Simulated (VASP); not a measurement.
# ScFeGe with r2SCAN + rVV10: from relaxation to properties, part 5 of 8

Aim: relax ScFeGe with r2SCAN + rVV10, compute its properties on that cell and hold them against experiment. The start is a computed cell from the Materials Project.

VASP 6.6.1; r2SCAN with rVV10, spin-polarised from a ferromagnetic start; plane waves and PAW (Sc_sv, Fe, Ge_d).

Still holding for the runs below: The magnetic state follows from one typed start and may not be the lowest. Experiment finds antiferromagnetic order in this phase (below 36 K, arxiv:2009.14387), so this ferromagnetic run describes another state. The k-mesh is coarse for a metal.

So far, moment of the cell, from the last line of the log (μB): step 2 (relaxing cell and atoms (r2SCAN + rVV10)) 8.01; step 3 (second relaxation) 8.01. The relaxed cell has a = 6.572, c = 3.915 Å (conventional setting).

## 5. Band structure (r2SCAN + rVV10)

Levels along the symmetry lines show where the bands peak and cross; KPOINTS_OPT computes them in the converged potential.

File INCAR:

```
SYSTEM = ScFeGe
PREC = Accurate
ENCUT = 410
EDIFF = 1E-06
NELM = 100
ISMEAR = 1
SIGMA = 0.2
LREAL = .FALSE.
ALGO = Normal
METAGGA = R2SCAN
LUSE_VDW = .TRUE.
IVDW_NL = 2
BPARAM = 11.95
CPARAM = 0.0093
LASPH = .TRUE.
NBANDS = 83
ISPIN = 2
MAGMOM = -0.138 -0.138 -0.138 2.915 2.915 2.915 0.002 0.006 0.006
LMAXMIX = 4
LORBIT = 11
LWAVE = .FALSE.
LCHARG = .FALSE.
KPAR = 8
```

File POSCAR:

```
ScFeGe
1.0
    6.5720761672      0.0000000000      0.0000000000
   -3.2860380837      5.6915849165      0.0000000000
    0.0000000000      0.0000000000      3.9151944756
Sc Fe Ge
3 3 3
Direct
    0.5837777010      0.0000000000      0.5000000000
    0.4162222990      0.4162222990      0.5000000000
    0.0000000000      0.5837777010      0.5000000000
    0.2310379919      0.0000000000      0.0000000000
    0.7689620081      0.7689620081      0.0000000000
    0.0000000000      0.2310379919      0.0000000000
    0.0000000000      0.0000000000      0.5000000000
    0.3333333300      0.6666666700      0.0000000000
    0.6666666700      0.3333333300      0.0000000000
```

File KPOINTS:

```
Automatic mesh
0
Gamma
4 4 6
0 0 0
```

File KPOINTS_OPT:

```
Line mode
12
Line-mode
Reciprocal
  0.00000000   0.00000000   0.00000000 GAMMA
  0.50000000   0.00000000   0.00000000 M

  0.50000000   0.00000000   0.00000000 M
  0.33333333   0.33333333   0.00000000 K

  0.33333333   0.33333333   0.00000000 K
  0.00000000   0.00000000   0.00000000 GAMMA

  0.00000000   0.00000000   0.00000000 GAMMA
  0.00000000   0.00000000   0.50000000 A

  0.00000000   0.00000000   0.50000000 A
  0.50000000   0.00000000   0.50000000 L

  0.50000000   0.00000000   0.50000000 L
  0.33333333   0.33333333   0.50000000 H

  0.33333333   0.33333333   0.50000000 H
  0.00000000   0.00000000   0.50000000 A

  0.50000000   0.00000000   0.50000000 L
  0.50000000   0.00000000   0.00000000 M

  0.33333333   0.33333333   0.00000000 K
  0.33333333   0.33333333   0.50000000 H
```

PAW data sets: Sc_sv, Fe and Ge_d (PBE family, release 64).

Run with:

```
$ mpirun -np 8 vasp_std
```

The log of the run:

```text
[... set-up lines as in an earlier step ...]
 entering main loop
       N       E                     dE             d eps       ncg     rms          rms(c)
Total rVV10 correction in eV:      2.5684422   105.8259121
Total rVV10 correction in eV:      2.5684422   105.8259121
Total rVV10 correction in eV:      2.5684422   105.8259121
Total rVV10 correction in eV:      2.5684422   105.8259121
Total rVV10 correction in eV:      2.5684422   105.8259121
Total rVV10 correction in eV:      2.5684422   105.8259121
Total rVV10 correction in eV:      2.5684422   105.8259121
Total rVV10 correction in eV:      2.5684422   105.8259121
DAV:   1     0.129236902907E+04    0.12924E+04   -0.33278E+04  6483   0.232E+03
DAV:   2     0.110914761495E+03   -0.11815E+04   -0.10957E+04  5312   0.732E+02
DAV:   3    -0.119264195447E+03   -0.23018E+03   -0.21621E+03  5312   0.237E+02
DAV:   4    -0.143994741072E+03   -0.24731E+02   -0.24302E+02  7340   0.829E+01
DAV:   5    -0.144847293098E+03   -0.85255E+00   -0.85070E+00  7408   0.183E+01    0.320E+01
Total rVV10 correction in eV:      2.4230438   105.8259119
Total rVV10 correction in eV:      2.4230438   105.8259119
Total rVV10 correction in eV:      2.4230438   105.8259119
Total rVV10 correction in eV:      2.4230438   105.8259119
Total rVV10 correction in eV:      2.4230438   105.8259119
Total rVV10 correction in eV:      2.4230438   105.8259119
Total rVV10 correction in eV:      2.4230438   105.8259119
Total rVV10 correction in eV:      2.4230438   105.8259119
DAV:   6    -0.155006782314E+03   -0.10159E+02   -0.11364E+02  6494   0.982E+01    0.744E+01
Total rVV10 correction in eV:      2.4672282   105.8259131
Total rVV10 correction in eV:      2.4672282   105.8259131
Total rVV10 correction in eV:      2.4672282   105.8259131
Total rVV10 correction in eV:      2.4672282   105.8259131
Total rVV10 correction in eV:      2.4672282   105.8259131
Total rVV10 correction in eV:      2.4672282   105.8259131
Total rVV10 correction in eV:      2.4672282   105.8259131
Total rVV10 correction in eV:      2.4672282   105.8259131
DAV:   7    -0.119463418158E+03    0.35543E+02   -0.55710E+01  6282   0.628E+01    0.793E+00
Total rVV10 correction in eV:      2.4518285   105.8259122
Total rVV10 correction in eV:      2.4518285   105.8259122
Total rVV10 correction in eV:      2.4518285   105.8259122
Total rVV10 correction in eV:      2.4518285   105.8259122
Total rVV10 correction in eV:      2.4518285   105.8259122
Total rVV10 correction in eV:      2.4518285   105.8259122
Total rVV10 correction in eV:      2.4518285   105.8259122
Total rVV10 correction in eV:      2.4518285   105.8259122
DAV:   8    -0.121428116348E+03   -0.19647E+01   -0.40832E+00  7605   0.108E+01    0.628E+00
Total rVV10 correction in eV:      2.4445301   105.8259122
Total rVV10 correction in eV:      2.4445301   105.8259122
Total rVV10 correction in eV:      2.4445301   105.8259122
Total rVV10 correction in eV:      2.4445301   105.8259122
Total rVV10 correction in eV:      2.4445301   105.8259122
Total rVV10 correction in eV:      2.4445301   105.8259122
Total rVV10 correction in eV:      2.4445301   105.8259122
Total rVV10 correction in eV:      2.4445301   105.8259122
DAV:   9    -0.121458033448E+03   -0.29917E-01   -0.62235E-01  6786   0.586E+00    0.409E+00
Total rVV10 correction in eV:      2.4387788   105.8259122
Total rVV10 correction in eV:      2.4387788   105.8259122
Total rVV10 correction in eV:      2.4387788   105.8259122
Total rVV10 correction in eV:      2.4387788   105.8259122
Total rVV10 correction in eV:      2.4387788   105.8259122
Total rVV10 correction in eV:      2.4387788   105.8259122
Total rVV10 correction in eV:      2.4387788   105.8259122
Total rVV10 correction in eV:      2.4387788   105.8259122
DAV:  10    -0.121512033175E+03   -0.54000E-01   -0.27849E-01  7648   0.291E+00    0.177E+00
Total rVV10 correction in eV:      2.4357059   105.8259123
Total rVV10 correction in eV:      2.4357059   105.8259123
Total rVV10 correction in eV:      2.4357059   105.8259123
Total rVV10 correction in eV:      2.4357059   105.8259123
Total rVV10 correction in eV:      2.4357059   105.8259123
Total rVV10 correction in eV:      2.4357059   105.8259123
Total rVV10 correction in eV:      2.4357059   105.8259123
Total rVV10 correction in eV:      2.4357059   105.8259123
DAV:  11    -0.121528075816E+03   -0.16043E-01   -0.12241E-01  7977   0.160E+00    0.103E+00
Total rVV10 correction in eV:      2.4359072   105.8259123
Total rVV10 correction in eV:      2.4359072   105.8259123
Total rVV10 correction in eV:      2.4359072   105.8259123
Total rVV10 correction in eV:      2.4359072   105.8259123
Total rVV10 correction in eV:      2.4359072   105.8259123
Total rVV10 correction in eV:      2.4359072   105.8259123
Total rVV10 correction in eV:      2.4359072   105.8259123
Total rVV10 correction in eV:      2.4359072   105.8259123
DAV:  12    -0.121533702108E+03   -0.56263E-02   -0.39685E-02  6888   0.112E+00    0.582E-01
Total rVV10 correction in eV:      2.4361603   105.8259123
Total rVV10 correction in eV:      2.4361603   105.8259123
Total rVV10 correction in eV:      2.4361603   105.8259123
Total rVV10 correction in eV:      2.4361603   105.8259123
Total rVV10 correction in eV:      2.4361603   105.8259123
Total rVV10 correction in eV:      2.4361603   105.8259123
Total rVV10 correction in eV:      2.4361603   105.8259123
Total rVV10 correction in eV:      2.4361603   105.8259123
DAV:  13    -0.121533455689E+03    0.24642E-03   -0.45819E-03  6692   0.480E-01    0.270E-01
Total rVV10 correction in eV:      2.4362294   105.8259123
Total rVV10 correction in eV:      2.4362294   105.8259123
Total rVV10 correction in eV:      2.4362294   105.8259123
Total rVV10 correction in eV:      2.4362294   105.8259123
Total rVV10 correction in eV:      2.4362294   105.8259123
Total rVV10 correction in eV:      2.4362294   105.8259123
Total rVV10 correction in eV:      2.4362294   105.8259123
Total rVV10 correction in eV:      2.4362294   105.8259123
DAV:  14    -0.121534540650E+03   -0.10850E-02   -0.19514E-03  8525   0.215E-01    0.192E-01
Total rVV10 correction in eV:      2.4364200   105.8259123
Total rVV10 correction in eV:      2.4364200   105.8259123
Total rVV10 correction in eV:      2.4364200   105.8259123
Total rVV10 correction in eV:      2.4364200   105.8259123
Total rVV10 correction in eV:      2.4364200   105.8259123
Total rVV10 correction in eV:      2.4364200   105.8259123
Total rVV10 correction in eV:      2.4364200   105.8259123
Total rVV10 correction in eV:      2.4364200   105.8259123
DAV:  15    -0.121534799153E+03   -0.25850E-03   -0.80890E-04  7397   0.167E-01    0.831E-02
Total rVV10 correction in eV:      2.4365079   105.8259123
Total rVV10 correction in eV:      2.4365079   105.8259123
Total rVV10 correction in eV:      2.4365079   105.8259123
Total rVV10 correction in eV:      2.4365079   105.8259123
Total rVV10 correction in eV:      2.4365079   105.8259123
Total rVV10 correction in eV:      2.4365079   105.8259123
Total rVV10 correction in eV:      2.4365079   105.8259123
Total rVV10 correction in eV:      2.4365079   105.8259123
DAV:  16    -0.121534932371E+03   -0.13322E-03   -0.32309E-04  7623   0.716E-02    0.435E-02
Total rVV10 correction in eV:      2.4365560   105.8259123
Total rVV10 correction in eV:      2.4365560   105.8259123
Total rVV10 correction in eV:      2.4365560   105.8259123
Total rVV10 correction in eV:      2.4365560   105.8259123
Total rVV10 correction in eV:      2.4365560   105.8259123
Total rVV10 correction in eV:      2.4365560   105.8259123
Total rVV10 correction in eV:      2.4365560   105.8259123
Total rVV10 correction in eV:      2.4365560   105.8259123
DAV:  17    -0.121534961093E+03   -0.28722E-04   -0.55883E-05  5655   0.283E-02    0.239E-02
Total rVV10 correction in eV:      2.4365876   105.8259123
Total rVV10 correction in eV:      2.4365876   105.8259123
Total rVV10 correction in eV:      2.4365876   105.8259123
Total rVV10 correction in eV:      2.4365876   105.8259123
Total rVV10 correction in eV:      2.4365876   105.8259123
Total rVV10 correction in eV:      2.4365876   105.8259123
Total rVV10 correction in eV:      2.4365876   105.8259123
Total rVV10 correction in eV:      2.4365876   105.8259123
DAV:  18    -0.121534983484E+03   -0.22392E-04   -0.35120E-05  6298   0.213E-02    0.109E-02
Total rVV10 correction in eV:      2.4365924   105.8259123
Total rVV10 correction in eV:      2.4365924   105.8259123
Total rVV10 correction in eV:      2.4365924   105.8259123
Total rVV10 correction in eV:      2.4365924   105.8259123
Total rVV10 correction in eV:      2.4365924   105.8259123
Total rVV10 correction in eV:      2.4365924   105.8259123
Total rVV10 correction in eV:      2.4365924   105.8259123
Total rVV10 correction in eV:      2.4365924   105.8259123
DAV:  19    -0.121534991391E+03   -0.79062E-05   -0.11900E-05  5670   0.120E-02    0.578E-03
Total rVV10 correction in eV:      2.4365920   105.8259123
Total rVV10 correction in eV:      2.4365920   105.8259123
Total rVV10 correction in eV:      2.4365920   105.8259123
Total rVV10 correction in eV:      2.4365920   105.8259123
Total rVV10 correction in eV:      2.4365920   105.8259123
Total rVV10 correction in eV:      2.4365920   105.8259123
Total rVV10 correction in eV:      2.4365920   105.8259123
Total rVV10 correction in eV:      2.4365920   105.8259123
DAV:  20    -0.121534993901E+03   -0.25107E-05   -0.25063E-06  4136   0.680E-03    0.330E-03
Total rVV10 correction in eV:      2.4365903   105.8259123
Total rVV10 correction in eV:      2.4365903   105.8259123
Total rVV10 correction in eV:      2.4365903   105.8259123
Total rVV10 correction in eV:      2.4365903   105.8259123
Total rVV10 correction in eV:      2.4365903   105.8259123
Total rVV10 correction in eV:      2.4365903   105.8259123
Total rVV10 correction in eV:      2.4365903   105.8259123
Total rVV10 correction in eV:      2.4365903   105.8259123
DAV:  21    -0.121534994637E+03   -0.73602E-06   -0.42390E-07  2969   0.401E-03
Total rVV10 correction in eV:      2.4365879   105.8259123
Total rVV10 correction in eV:      2.4365879   105.8259123
Total rVV10 correction in eV:      2.4365879   105.8259123
Total rVV10 correction in eV:      2.4365879   105.8259123
Total rVV10 correction in eV:      2.4365879   105.8259123
Total rVV10 correction in eV:      2.4365879   105.8259123
Total rVV10 correction in eV:      2.4365879   105.8259123
Total rVV10 correction in eV:      2.4365879   105.8259123
Total rVV10 correction in eV:      2.4365890   105.8259123
Total rVV10 correction in eV:      2.4365890   105.8259123
Total rVV10 correction in eV:      2.4365890   105.8259123
Total rVV10 correction in eV:      2.4365890   105.8259123
Total rVV10 correction in eV:      2.4365890   105.8259123
Total rVV10 correction in eV:      2.4365890   105.8259123
Total rVV10 correction in eV:      2.4365890   105.8259123
Total rVV10 correction in eV:      2.4365890   105.8259123
   1 F= -.12153499E+03 E0= -.12153764E+03  d E =0.794911E-02  mag=     8.0136
 Start KPOINTS_OPT (optional k-point list driver)
k-point batch [1-16\108]
       N       E                     dE             ncg
DAV:   1     0.401763984959E+04   -0.88656E+04     6377
DAV:   2    -0.142675056867E+05   -0.18285E+05     5312
DAV:   3    -0.177171909410E+05   -0.34497E+04     5312
DAV:   4    -0.180650227381E+05   -0.34783E+03     6589
DAV:   5    -0.180761808274E+05   -0.11158E+02     6608
DAV:   6    -0.180769594839E+05   -0.77866E+00     7736
DAV:   7    -0.180769716881E+05   -0.12204E-01     7536
DAV:   8    -0.180769720258E+05   -0.33776E-03     7952
DAV:   9    -0.180769720315E+05   -0.56175E-05     5640
DAV:  10    -0.180769720318E+05   -0.34721E-06     3832
[...]
k-point batch [97-108\108]
       N       E                     dE             ncg
DAV:   1     0.855246940643E+04   -0.21533E+05     4809
DAV:   2    -0.525546458686E+04   -0.13808E+05     3992
DAV:   3    -0.785097451709E+04   -0.25955E+04     3984
DAV:   4    -0.811276405905E+04   -0.26179E+03     4782
DAV:   5    -0.812134804130E+04   -0.85840E+01     4912
DAV:   6    -0.812192735639E+04   -0.57932E+00     5728
DAV:   7    -0.812193612625E+04   -0.87699E-02     5386
DAV:   8    -0.812193636455E+04   -0.23831E-03     5800
DAV:   9    -0.812193636843E+04   -0.38807E-05     4025
DAV:  10    -0.812193636865E+04   -0.21917E-06     2693
```

It took 24 min on 8 MPI ranks of AMD EPYC 7R43, shared host; peak memory 5.2 GiB; 3.3 h of CPU time.

From OUTCAR (step 5):

```text
   k-points           NKPTS =     16   k-points in BZ     NKDIM =     16   number of bands    NBANDS=     83

   NELECT =      99.0000    total number of electrons

 E-fermi :   5.9859

 spin component 1
 k-point     1 :       0.0000    0.0000    0.0000
  band No.  band energies     occupation
    ...
     47       3.6095      1.00000
     48       3.6095      1.00000
     49       3.9781      1.00000
     50       5.0787      1.00000
     51       5.3580      1.00004
     52       6.1112      0.06861
     53       6.6122     -0.00004
     54       6.6122     -0.00004
     55       7.3470     -0.00000
     56       7.3470     -0.00000
    ...

 k-point     2 :       0.2500    0.0000    0.0000
  band No.  band energies     occupation
    ...
     48       4.1405      1.00000
     49       4.7559      1.00000
     50       5.0190      1.00000
     51       5.3717      1.00006
     52       5.5507      1.00434
     53       6.2783     -0.02932
     54       6.3810     -0.00866
     55       6.5729     -0.00013
     56       7.2482     -0.00000
     57       7.3005     -0.00000
    ...

  Total       -0.0230901     -0.0230901     -0.0213015      0.0000000      0.0000000     -0.0000000
  in kB       -0.2526084     -0.2526084     -0.2330405      0.0000000      0.0000000     -0.0000000
  external PRESSURE =      -0.2460858 kB  Pullay stress =       0.0000000 kB

 POSITION                                       TOTAL-FORCE (eV/Angst)
 -----------------------------------------------------------------------------------
      3.83663      0.00000      1.95760         0.004624     -0.000000      0.000000
      1.36772      2.36896      1.95760        -0.002312     -0.004004     -0.000000
     -1.91832      3.32262      1.95760        -0.002312      0.004004     -0.000000
      1.51840      0.00000      0.00000         0.002579      0.000000     -0.000000
      2.52684      4.37661      0.00000        -0.001290     -0.002234     -0.000000
     -0.75920      1.31497      0.00000        -0.001290      0.002234      0.000000
      0.00000      0.00000      1.95760        -0.000000     -0.000000     -0.000000
     -0.00000      3.79439      0.00000        -0.000000     -0.000000     -0.000000
      3.28604      1.89719      0.00000        -0.000000      0.000000     -0.000000
 -----------------------------------------------------------------------------------
    total drift:                                0.000239      0.000413      0.000000

  FREE ENERGIE OF THE ION-ELECTRON SYSTEM (eV)
  ---------------------------------------------------
  free  energy   TOTEN  =      -121.5349946372 eV

  energy  without entropy=     -121.5429437506  energy(sigma->0) =     -121.53764434

[... 10 parts as in an earlier step ...]

[... 12 further parts left out ...]
```

Spin-orbit coupling is off here; it would split degenerate levels.

This step gave:

* bands: 83
* pressure: -0.02461 GPa

Spin up. The electronic bands at the labelled points (eV, zero at the Fermi level; # counts the bands kept):

| point | #23 | #24 | #25 | #26 | #27 | #28 | #29 | #30 |
| --- | --- | --- | --- | --- | --- | --- | --- | --- |
| Γ | -0.63 | 0.13 | 0.63 | 0.63 | 1.36 | 1.36 | 1.50 | 1.50 |
| 0.45 of the way | -0.62 | -0.34 | 0.32 | 0.41 | 0.67 | 1.27 | 1.34 | 1.77 |
| M | -0.47 | -0.22 | -0.04 | 0.00 | 0.56 | 0.76 | 1.21 | 2.44 |
| 0.45 of the way | -0.50 | -0.13 | -0.04 | 0.03 | 0.57 | 0.72 | 1.13 | 2.49 |
| K | -0.11 | -0.10 | -0.10 | 0.41 | 0.53 | 0.53 | 0.99 | 2.58 |
| 0.55 of the way | -0.63 | -0.51 | 0.35 | 0.36 | 0.54 | 1.24 | 1.30 | 1.86 |
| Γ | -0.63 | 0.13 | 0.63 | 0.63 | 1.36 | 1.36 | 1.50 | 1.50 |
| 0.45 of the way | -1.32 | -0.59 | -0.16 | -0.16 | 1.28 | 1.28 | 1.78 | 1.99 |
| A | -1.76 | -1.76 | -1.39 | -1.39 | 1.63 | 1.63 | 1.69 | 1.69 |
| 0.45 of the way | -1.84 | -1.55 | -1.20 | -0.86 | 1.60 | 1.63 | 1.74 | 1.81 |
| L | -1.64 | -1.51 | -1.23 | -0.51 | 1.54 | 1.65 | 1.84 | 2.07 |
| 0.55 of the way | -1.67 | -1.66 | -1.63 | -0.20 | 1.66 | 1.72 | 1.83 | 2.08 |
| H | -1.81 | -1.72 | -1.72 | -0.04 | 1.76 | 1.80 | 1.80 | 2.10 |
| 0.55 of the way | -1.85 | -1.55 | -1.16 | -0.74 | 1.63 | 1.66 | 1.74 | 1.78 |
| A | -1.76 | -1.76 | -1.39 | -1.39 | 1.63 | 1.63 | 1.69 | 1.69 |
| jump to L | -1.64 | -1.51 | -1.23 | -0.51 | 1.54 | 1.65 | 1.84 | 2.07 |
| 0.45 of the way | -1.37 | -1.04 | -0.54 | -0.27 | 1.06 | 1.64 | 1.73 | 1.96 |
| M | -0.47 | -0.22 | -0.04 | 0.00 | 0.56 | 0.76 | 1.21 | 2.44 |
| jump to K | -0.11 | -0.10 | -0.10 | 0.41 | 0.53 | 0.53 | 0.99 | 2.58 |
| 0.45 of the way | -1.59 | -0.46 | -0.46 | 0.25 | 1.17 | 1.17 | 1.48 | 2.09 |
| H | -1.81 | -1.72 | -1.72 | -0.04 | 1.76 | 1.80 | 1.80 | 2.10 |

Of the projections kept (Sc, Fe, Ge), the largest for each band there; the rest of the weight can lie on other orbitals:

| point | #23 | #24 | #25 | #26 | #27 | #28 | #29 | #30 |
| --- | --- | --- | --- | --- | --- | --- | --- | --- |
| Γ | Ge 0.58 | Sc 0.77 | Sc 0.54 | Sc 0.54 | Sc 0.82 | Sc 0.82 | Sc 0.80 | Sc 0.80 |
| M | Sc 0.42 | Fe 0.46 | Fe 0.42 | Fe 0.41 | Sc 0.72 | Sc 0.75 | Sc 0.79 | Sc 0.91 |
| K | Fe 0.42 | Fe 0.41 | Fe 0.41 | Fe 0.39 | Sc 0.79 | Sc 0.79 | Sc 0.69 | Sc 0.93 |
| Γ | Ge 0.58 | Sc 0.77 | Sc 0.54 | Sc 0.54 | Sc 0.82 | Sc 0.82 | Sc 0.80 | Sc 0.80 |
| A | Fe 0.42 | Fe 0.42 | Fe 0.59 | Fe 0.59 | Sc 0.69 | Sc 0.69 | Sc 0.77 | Sc 0.76 |
| L | Fe 0.55 | Fe 0.44 | Sc 0.40 | Fe 0.51 | Sc 0.77 | Sc 0.58 | Sc 0.67 | Sc 0.89 |

(Part 5 of 8 ends here.)

[Lines on the potential files, build, host, timing and source positions are cut from VASP's logs without a mark.]

[Logs are printed without paths, hosts, clocks, repeated set-up lines and the standing remarks that a program may print on its own settings, such as how far it seeks lower states.]

[Hosts, paths, dates, database ids (printed as entryN), source tags and the programs' standing remarks are cut or masked in the printed files.]

[A measured line is paired with the nearest computed mode of its activity, which favours agreement.]

[In band tables of VASP the shares of atoms and orbitals are scaled to a sum of 1 inside the atoms' spheres.]
